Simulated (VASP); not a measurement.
# Th: electric field gradients with PBE

The system is Th.

```
Th
1.0
    -2.11665    2.05500    2.05500
     2.05500   -2.11665    2.05500
     2.05500    2.05500   -2.11665
Th
1
Direct
  0.00000 0.00000 0.00000
```

The cell isn't the ideal one: equal xy, yz and zx shear strains of -3 %, PAW files.

- Program: VASP 6.6.1
- Task: electric field gradients
- Functional: PBE
- Potentials or basis: VASP PAW PBE potentials, release 64 (Th)
- Cutoff: 520 eV
- k mesh: 13 × 13 × 13
- Occupations: fermi-dirac, width 0.03 eV
- Spin: no spin polarisation
- Dipole correction: no
- Further INCAR settings: ALGO = Fast; EDIFF = 1e-08; NBANDS = 12

```yaml
Pressure: -3.4 GPa
Band_gap_on_the_k_mesh: none (metal or under the smearing width)
```

Stress tensor (GPa, compression positive):
```
-3.37  0.93  0.93
 0.93 -3.37  0.93
 0.93  0.93 -3.37
```

Levels at points of the mesh, in eV from the Fermi level:
```csv
k point,band 2,band 3,band 4,band 5,band 6,band 7,band 8,band 9,band 10,band 11
"(0.00, 0.00, 0.00)",-16.66,-16.66,-16.48,-4.61,0.86,1.14,1.16,1.16,1.43,1.43
```

Electric field gradients, principal values (V/Å²):
```
atom      Vxx      Vyy      Vzz
1 Th  -50.928  -50.928  101.856
```

Run time: 5.1 min on 1 thread of Intel(R) Xeon(R) Platinum 8488C (Sapphire Rapids), with other jobs on the host, peak memory 0.26 GiB.

Caveat: spin-orbit coupling is left out, which moves the levels of the heavy elements.
